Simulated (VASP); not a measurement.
# SnP: X-ray absorption with a core hole, part 2 of 2

Wanted: the near-edge structure of SnP. The cell has space group I4mm. The start is a cell from a database of measured crystal structures.

VASP 6.6.1, plane waves and PAW; the level of theory is named at each step.

Still holding for the runs below: The k-mesh is coarse for a metal.

So far: Starting point; Supercell without a hole.

## Step 3: K edge, Wyckoff site P a, full hole, excited electron kept

This step: supercell core-hole method, LDA, full hole, excited electron kept; plane waves and PAW (P, Sn_d, P) (VASP 6.6.1).

One core electron of the first atom, a species of its own in POSCAR, is moved to the lowest empty state, so the cell stays neutral. NBANDS covers the range above the edge.

INCAR reads:

```
SYSTEM = SnP
PREC = Accurate
ENCUT = 400
EDIFF = 1E-06
NELM = 100
ISMEAR = 0
SIGMA = 0.05
LREAL = .FALSE.
ALGO = Normal
GGA = CA
NBANDS = 144
LWAVE = .FALSE.
LCHARG = .FALSE.
KPAR = 4
ICORELEVEL = 2
CLNT = 1
CLN = 1
CLL = 0
CLZ = 1
CH_LSPEC = .TRUE.
CH_NEDOS = 1500
CH_SIGMA = 1
```

POSCAR reads:

```
SnP
1.0
    3.8310000000     -3.8310000000      0.0000000000
   -3.8310000000     -3.8310000000      0.0000000000
    0.0000000000      3.8310000000     -5.9630000000
P Sn P
1 4 3
Direct
    0.0360000000      0.5360000000      0.0720000000
    0.2500000000      0.7500000000      0.5000000000
    0.5000000000      0.5000000000      0.0000000000
    0.7500000000      0.2500000000      0.5000000000
    0.0000000000      0.0000000000      0.0000000000
    0.2860000000      0.2860000000      0.5720000000
    0.5360000000      0.0360000000      0.0720000000
    0.7860000000      0.7860000000      0.5720000000
```

KPOINTS reads:

```
Automatic mesh
0
Gamma
4 4 3
0 0 0
```

The projector-augmented-wave data sets are P, Sn_d and P (PBE family, release 64).

On the command line:

```console
$ mpirun -np 8 vasp_std
```

The program printed:

```text
[banner, memory and clock lines left out]
running    8 mpi-ranks, on    1 nodes
 distrk:  each k-point on    2 cores,    4 groups
 distr:  one band on    1 cores,    2 groups

 POSCAR found type information on POSCAR P SnP
 POSCAR found :  3 types and       8 ions
|                                                                             |
|           W    W    AA    RRRRR   N    N  II  N    N   GGGG   !!!           |
|           W    W   A  A   R    R  NN   N  II  NN   N  G    G  !!!           |
|           W    W  A    A  R    R  N N  N  II  N N  N  G       !!!           |
|           W WW W  AAAAAA  RRRRR   N  N N  II  N  N N  G  GGG   !            |
|           WW  WW  A    A  R   R   N   NN  II  N   NN  G    G                |
|           W    W  A    A  R    R  N    N  II  N    N   GGGG   !!!           |
|                                                                             |
|     For optimal performance we recommend to set                             |
|       NCORE = 2 up to number-of-cores-per-socket                            |
|     NCORE specifies how many cores store one orbital (NPAR=cpu/NCORE).      |
|     This setting can greatly improve the performance of VASP for DFT.       |
|     The default, NCORE=1 might be grossly inefficient on modern             |
|     multi-core architectures or massively parallel machines. Do your        |
|     Unfortunately you need to use the default for GW and RPA                |
|     calculations (for HF NCORE is supported but not extensively tested      |
|     yet).                                                                   |
|                                                                             |

 [... a notice as in an earlier step ...]

 LDA part: xc-table for (Slater(with rela. corr.)+CA(PZ))
 , standard interpolation
 [... a notice as in an earlier step ...]

 POSCAR, INCAR and KPOINTS ok, starting setup
 FFT: planning ... GRIDC
 FFT: planning ... GRID_SOFT
 FFT: planning ... GRID
 WAVECAR not read
 entering main loop
       N       E                     dE             d eps       ncg     rms          rms(c)
DAV:   1     0.766179264330E+03    0.76618E+03   -0.17902E+04  6232   0.614E+02
DAV:   2     0.120333774467E+03   -0.64585E+03   -0.56550E+03  4896   0.232E+02
DAV:   3    -0.138365160547E+02   -0.13417E+03   -0.12929E+03  5584   0.767E+01
DAV:   4    -0.209854852625E+02   -0.71490E+01   -0.71168E+01  5760   0.187E+01
DAV:   5    -0.211197103896E+02   -0.13423E+00   -0.13418E+00  6048   0.270E+00    0.188E+02
DAV:   6    -0.963318921192E+01    0.11487E+02   -0.34871E+00  7696   0.105E+01    0.239E+01
DAV:   7    -0.942605497608E+01    0.20713E+00   -0.20161E+00  5656   0.228E+00    0.104E+01
DAV:   8    -0.942169361700E+01    0.43614E-02   -0.22550E-01  6048   0.922E-01    0.976E+00
DAV:   9    -0.941834888606E+01    0.33447E-02   -0.11882E-02  5856   0.185E-01    0.561E+00
DAV:  10    -0.941342223921E+01    0.49266E-02   -0.26391E-03  6416   0.127E-01    0.291E-01
DAV:  11    -0.941359703671E+01   -0.17480E-03   -0.18689E-03  5664   0.609E-02    0.838E-01
DAV:  12    -0.941359786696E+01   -0.83024E-06   -0.86522E-05  6328   0.165E-02    0.239E-01
DAV:  13    -0.941359235951E+01    0.55074E-05   -0.78577E-06  6224   0.706E-03    0.533E-02
DAV:  14    -0.941359230327E+01    0.56241E-07   -0.25999E-06  5560   0.387E-03
   1 F= -.94135923E+01 E0= -.94096571E+01  d E =-.787041E-02
 Starting Core_Hole_Spec
 Ending Core_Hole_Spec
```

Elapsed: 25 s, on 8 MPI ranks of Intel Xeon Platinum 8559C (Emerald Rapids), shared host; peak memory 1.9 GiB.

Parts of OUTCAR (step 3):

```text
 Found     17 irreducible k-points:

   k-points           NKPTS =     17   k-points in BZ     NKDIM =     17   number of bands    NBANDS=    144

   NELECT =      77.0000    total number of electrons

 the core state eigenenergies are
   1-  1s  -2257.8117  2s   -196.7590  2p   -152.1358
   2-  1s -28995.7308  2s  -4367.1972  2p  -3918.8235  3s   -833.3369  3p   -686.8852
       3d   -461.6084  4s   -122.0932  4p    -77.8535
   3-  1s -28995.4199  2s  -4366.9006  2p  -3918.5260  3s   -833.0429  3p   -686.5912
       3d   -461.3148  4s   -121.8071  4p    -77.5688
   4-  1s -28995.5787  2s  -4367.0557  2p  -3918.6804  3s   -833.1961  3p   -686.7443
       3d   -461.4681  4s   -121.9514  4p    -77.7113
   5-  1s -28995.4199  2s  -4366.9006  2p  -3918.5260  3s   -833.0429  3p   -686.5912
       3d   -461.3148  4s   -121.8071  4p    -77.5688
   6-  1s  -2070.5307  2s   -160.7167  2p   -111.1889
   7-  1s  -2070.5544  2s   -160.7111  2p   -111.1860
   8-  1s  -2070.5307  2s   -160.7167  2p   -111.1889

 E-fermi :   7.8272

 k-point     1 :       0.0000    0.0000    0.0000
  band No.  band energies     occupation
    ...
     36       5.4773      2.00000
     37       5.7284      2.00000
     38       5.7284      2.00000
     39       6.7892      2.00000
     40       7.1825      2.00000
     41       9.9797      0.00000
     42      10.3221      0.00000
     43      10.4346      0.00000
     44      11.6220      0.00000
     45      11.6713      0.00000
    ...

 k-point     2 :       0.2500    0.0000    0.0000
  band No.  band energies     occupation
    ...
     35       5.1889      2.00000
     36       5.2869      2.00000
     37       6.1405      2.00000
     38       6.4887      2.00000
     39       6.7276      2.00000
     40       7.9210      0.00801
     41       9.8359      0.00000
     42      10.4798      0.00000
     43      10.7074      0.00000
     44      11.0011      0.00000
    ...

  Total        0.5114767      0.5114767     -0.3781721      0.0000000      0.0000000      0.0000000
  in kB        4.6818481      4.6818481     -3.4616322      0.0000000      0.0000000      0.0000000
  external PRESSURE =       1.9673547 kB  Pullay stress =       0.0000000 kB

 POSITION                                       TOTAL-FORCE (eV/Angst)
 -----------------------------------------------------------------------------------
     -1.91550     -1.91550     -0.42934         0.000000     -0.000000      0.158474
     -1.91550     -1.91550     -2.98150         0.000000     -0.000000     -0.398393
      0.00000     -3.83100      0.00000        -0.000000      0.000000     -0.652467
      1.91550     -1.91550     -2.98150         0.000000     -0.000000     -0.180796
      0.00000      0.00000      0.00000         0.000000      0.000000     -0.652467
      0.00000      0.00000     -3.41084         0.000000     -0.000000      0.607828
      1.91550     -1.91550     -0.42934         0.000000      0.000000      0.509992
      0.00000     -3.83100     -3.41084         0.000000     -0.000000      0.607828
 -----------------------------------------------------------------------------------
    total drift:                                0.000000     -0.000014      0.000381

  FREE ENERGIE OF THE ION-ELECTRON SYSTEM (eV)
  ---------------------------------------------------
  free  energy   TOTEN  =        -9.4135923033 eV

  energy  without entropy=       -9.4057218920  energy(sigma->0) =       -9.40965710

[... 8 parts as in an earlier step ...]

[... 4 further parts left out ...]
```

This run has no spin polarisation.

Numbers from this step:

- free energy (TOTEN): -9.414 eV
- energy at zero smearing: -9.410 eV
- Fermi energy: 7.827 eV
- pressure: 0.1967 GPa

Smoothed further by a Gaussian, to a width of roughly 2 to 2.4 eV in all; heights scale with one over the cell volume; the energy axis is the program's own, and the fall at its high end is where NBANDS ends. The imaginary dielectric function times 10^5 by photon energy; read off at these points:

```
photon energy (eV)       xx       zz
            2087.0   1.2e-5   4.0e-6
            2088.0   4.7e-4   1.8e-4
            2089.0  0.00917  0.00416
            2090.0   0.0782   0.0426
            2091.0    0.287    0.196
            2092.0    0.529    0.524
            2093.0    0.734     1.11
            2094.0     1.19     1.76
            2094.5     1.49     1.87
            2095.0     1.75     1.80
            2095.6     1.88     1.60
            2096.0     1.83     1.46
            2097.0     1.45     1.13
            2098.0     1.10    0.843
            2099.0    0.811    0.592
            2100.0    0.538    0.418
            2101.0    0.388    0.420
            2102.0    0.331    0.620
            2103.0    0.372    0.823
            2104.0    0.487    0.835
            2105.0    0.589    0.731
            2106.0    0.697    0.670
            2107.0    0.758    0.673
            2108.0    0.703    0.634
            2109.0    0.621    0.592
            2110.0    0.586    0.594
            2111.0    0.567    0.612
            2112.0    0.610    0.598
            2113.0    0.732    0.556
            2114.0    0.842    0.577
            2115.0    0.897    0.661
            2116.0    0.917    0.688
            2116.2    0.918    0.683
            2117.0    0.889    0.663
            2118.0    0.740    0.675
            2119.0    0.568    0.656
            2120.0    0.489    0.623
            2121.0    0.492    0.692
            2122.0    0.613    0.824
            2122.6    0.669    0.861
            2122.8    0.671    0.856
            2123.0    0.663    0.841
            2124.0    0.496    0.631
            2125.0    0.247    0.320
            2126.0   0.0738    0.101
            2127.0   0.0113   0.0175
            2128.0   8.2e-4  0.00154
            2129.0   2.5e-5   6.3e-5
```

The smoothed xx curve reaches a tenth of its top at about 2091 eV.

## Step 4: K edge, Wyckoff site P a, no hole

This step: supercell core-hole method, LDA, no hole; plane waves and PAW (P, Sn_d, P) (VASP 6.6.1).

With CLZ = 0 the final states feel no hole, which shows what the hole does. NBANDS covers the range above the edge.

Changes to INCAR since step 3:

```diff
@@ -18,3 +18,3 @@
 CLL = 0
-CLZ = 1
+CLZ = 0
 CH_LSPEC = .TRUE.
```

POSCAR is that of step 3.

KPOINTS is that of step 3.

On the command line:

```console
$ mpirun -np 8 vasp_std
```

The program printed:

```text
[banner, memory and clock lines left out]
running    8 mpi-ranks, on    1 nodes
 distrk:  each k-point on    2 cores,    4 groups
 distr:  one band on    1 cores,    2 groups

 POSCAR found type information on POSCAR P SnP
 POSCAR found :  3 types and       8 ions
 [... a notice as in an earlier step ...]

 [... a notice as in an earlier step ...]

 LDA part: xc-table for (Slater(with rela. corr.)+CA(PZ))
 , standard interpolation
 [... a notice as in an earlier step ...]

 POSCAR, INCAR and KPOINTS ok, starting setup
 FFT: planning ... GRIDC
 FFT: planning ... GRID_SOFT
 FFT: planning ... GRID
 WAVECAR not read
 entering main loop
       N       E                     dE             d eps       ncg     rms          rms(c)
DAV:   1     0.705020558646E+03    0.70502E+03   -0.17616E+04  6200   0.611E+02
DAV:   2     0.873796711817E+02   -0.61764E+03   -0.54611E+03  4920   0.228E+02
DAV:   3    -0.369982848967E+02   -0.12438E+03   -0.11994E+03  5576   0.733E+01
DAV:   4    -0.432724960124E+02   -0.62742E+01   -0.62470E+01  5768   0.173E+01
DAV:   5    -0.433876031607E+02   -0.11511E+00   -0.11507E+00  6184   0.245E+00    0.701E+00
DAV:   6    -0.425868100916E+02    0.80079E+00   -0.16328E-01  7392   0.289E+00    0.415E+00
DAV:   7    -0.425183930098E+02    0.68417E-01   -0.11925E-01  7344   0.894E-01    0.151E+00
DAV:   8    -0.425082167396E+02    0.10176E-01   -0.17753E-02  6232   0.354E-01    0.273E-01
DAV:   9    -0.425080844324E+02    0.13231E-03   -0.16088E-03  5840   0.754E-02    0.109E-01
DAV:  10    -0.425080991791E+02   -0.14747E-04   -0.12267E-04  7464   0.209E-02    0.359E-02
DAV:  11    -0.425081007699E+02   -0.15908E-05   -0.19021E-05  6256   0.162E-02    0.553E-03
DAV:  12    -0.425081003896E+02    0.38038E-06   -0.10723E-06  5256   0.241E-03
   1 F= -.42508100E+02 E0= -.42504724E+02  d E =-.675299E-02
 Starting Core_Hole_Spec
 Ending Core_Hole_Spec
```

Elapsed: 22 s, on 8 MPI ranks; peak memory 1.8 GiB; 2.8 min of CPU time.

Parts of OUTCAR (step 4):

```text
 Found     17 irreducible k-points:

   NELECT =      76.0000    total number of electrons

 the core state eigenenergies are
   1-  1s  -2070.4028  2s   -160.5963  2p   -111.0680
   2-  1s -28995.4984  2s  -4366.9743  2p  -3918.5991  3s   -833.1150  3p   -686.6632
       3d   -461.3869  4s   -121.8708  4p    -77.6307
   3-  1s -28995.4984  2s  -4366.9743  2p  -3918.5991  3s   -833.1150  3p   -686.6632
       3d   -461.3869  4s   -121.8708  4p    -77.6307
   4-  1s -28995.4984  2s  -4366.9743  2p  -3918.5991  3s   -833.1150  3p   -686.6632
       3d   -461.3869  4s   -121.8708  4p    -77.6307
   5-  1s -28995.4984  2s  -4366.9743  2p  -3918.5991  3s   -833.1150  3p   -686.6632
       3d   -461.3869  4s   -121.8708  4p    -77.6307
   6-  1s  -2070.4028  2s   -160.5962  2p   -111.0679
   7-  1s  -2070.4028  2s   -160.5963  2p   -111.0680
   8-  1s  -2070.4028  2s   -160.5962  2p   -111.0679

 E-fermi :   7.7981

 k-point     1 :       0.0000    0.0000    0.0000
  band No.  band energies     occupation
    ...
     36       6.1891      2.00000
     37       6.1891      2.00000
     38       6.5437      2.00000
     39       7.2045      2.00000
     40       7.2045      2.00000
     41      10.3343      0.00000
     42      10.3343      0.00000
     43      10.4169      0.00000
     44      11.7448      0.00000
     45      12.2179      0.00000
    ...

 k-point     2 :       0.2500    0.0000    0.0000
  band No.  band energies     occupation
    ...
     35       5.5784      2.00000
     36       6.2131      2.00000
     37       6.2638      2.00000
     38       6.8947      2.00000
     39       6.9147      2.00000
     40       8.4432      0.00000
     41      10.1366      0.00000
     42      10.7355      0.00000
     43      10.8905      0.00000
     44      11.3821      0.00000
    ...

  Total       -1.4276408     -1.4276408     -0.6055983     -0.0000000      0.0000000      0.0000000
  in kB      -13.0680391    -13.0680391     -5.5433983     -0.0000000      0.0000000      0.0000000
  external PRESSURE =     -10.5598255 kB  Pullay stress =       0.0000000 kB

 POSITION                                       TOTAL-FORCE (eV/Angst)
 -----------------------------------------------------------------------------------
     -1.91550     -1.91550     -0.42934         0.000000     -0.000000      0.365125
     -1.91550     -1.91550     -2.98150         0.000000      0.000000     -0.365137
      0.00000     -3.83100      0.00000        -0.000000      0.000000     -0.365108
      1.91550     -1.91550     -2.98150         0.000000     -0.000000     -0.365138
      0.00000      0.00000      0.00000         0.000000     -0.000000     -0.365108
      0.00000      0.00000     -3.41084         0.000000      0.000000      0.365121
      1.91550     -1.91550     -0.42934         0.000000      0.000000      0.365126
      0.00000     -3.83100     -3.41084        -0.000000     -0.000000      0.365121
 -----------------------------------------------------------------------------------
    total drift:                                0.000000     -0.000011      0.000639

  FREE ENERGIE OF THE ION-ELECTRON SYSTEM (eV)
  ---------------------------------------------------
  free  energy   TOTEN  =       -42.5081003896 eV

  energy  without entropy=      -42.5013474009  energy(sigma->0) =      -42.50472390

[... 9 parts as in an earlier step ...]

[... 4 further parts left out ...]
```

Numbers from this step:

- free energy (TOTEN): -42.51 eV
- energy at zero smearing: -42.50 eV
- Fermi energy: 7.798 eV
- pressure: -1.056 GPa

Smoothed further by a Gaussian, to a width of roughly 2 to 2.4 eV in all; heights scale with one over the cell volume; the energy axis is the program's own, and the fall at its high end is where NBANDS ends. Imaginary dielectric function times 10^5 against photon energy; read off at these points:

```
photon energy (eV)       xx       zz
            2088.0   8.5e-5   3.4e-5
            2089.0  0.00260   1.0e-3
            2090.0   0.0366   0.0132
            2091.0    0.216   0.0753
            2092.0    0.563    0.220
            2093.0    0.736    0.469
            2094.0    0.774    0.906
            2095.0     1.04     1.31
            2096.0     1.37     1.43
            2096.2     1.41     1.43
            2096.7     1.46     1.41
            2097.0     1.46     1.38
            2098.0     1.31     1.18
            2099.0     1.12    0.871
            2100.0    0.888    0.557
            2101.0    0.650    0.401
            2102.0    0.469    0.490
            2103.0    0.385    0.703
            2104.0    0.427    0.790
            2105.0    0.501    0.736
            2106.0    0.565    0.668
            2107.0    0.627    0.658
            2108.0    0.620    0.661
            2109.0    0.572    0.627
            2110.0    0.554    0.597
            2111.0    0.547    0.581
            2112.0    0.542    0.567
            2113.0    0.589    0.530
            2114.0    0.713    0.517
            2115.0    0.827    0.570
            2116.0    0.873    0.624
            2117.0    0.911    0.637
            2117.3    0.918    0.641
            2118.0    0.890    0.657
            2119.0    0.737    0.653
            2120.0    0.570    0.590
            2121.0    0.491    0.601
            2122.0    0.566    0.732
            2123.0    0.674    0.832
            2123.2    0.675    0.831
            2124.0    0.583    0.728
            2125.0    0.322    0.412
            2126.0   0.0997    0.129
            2127.0   0.0152   0.0204
            2128.0  0.00107  0.00163
            2129.0   3.3e-5   6.6e-5
```

The smoothed xx curve reaches a tenth of its top at about 2091 eV.

## Step 5: Summary

This step: supercell core-hole method, LDA; plane waves and PAW (VASP 6.6.1).

This step runs nothing: it gathers the runs above.

Core-hole runs:

```
site                              hole  cost (core minutes)
 P a  full hole, excited electron kept                 3.33
 P a                           no hole                 2.93
```

## Step 6: Summary of results

| Property | Result |
| --- | --- |
| K edge of P a, full hole, excited electron kept | xx reaches a tenth of its top at 2090.6 eV on the program's axis; share within the next 5 eV of the next 20 eV: 29 % |
| K edge of P a, no hole | xx reaches a tenth of its top at 2090.7 eV on the program's axis; share within the next 5 eV of the next 20 eV: 24 % |

In words: The P K edge, for light polarised along x, reaches a tenth of its top at 2090.6 eV on the program's axis. That mark passes over any weaker pre-edge, and only dipole transitions enter. The electron from the core stays in the cell and fills some of the lowest empty states. Whether the program still counts those as final states wasn't checked, so features at and just under the onset are in doubt. Share of the first 20 eV of absorption that lies within 5 eV of the onset: 24 % with no hole and 29 % with full hole, excited electron kept. The hole draws weight to the edge. One site of the element was run (Wyckoff letter a). With 8 atoms and a 4×4×3 mesh the peak shapes still carry the imprint of the mesh, and the holes are close enough to feel one another. The fall at the high end is where NBANDS ends. The other core electrons stay frozen, so neither the program's energy axis nor the change of TOTEN is an excitation energy; spectra are aligned at the onset when set beside measurement. The atoms weren't relaxed and carry forces of up to 0.37 eV/Å at LDA in the cell without a hole, so the numbers belong to the given coordinates, and a relaxation would change them. Not tabulated here, as repeats of values shown or as unfit to read for their mesh, reference level or band range: core levels (K edge).

[Lines on the potential files, build, host, timing and source positions are cut from VASP's logs without a mark.]

[Logs are printed without paths, hosts, clocks, repeated set-up lines and the standing remarks that a program may print on its own settings, such as how far it seeks lower states.]

[Hosts, paths, dates, database ids (printed as entryN), source tags and the programs' standing remarks are cut or masked in the printed files.]
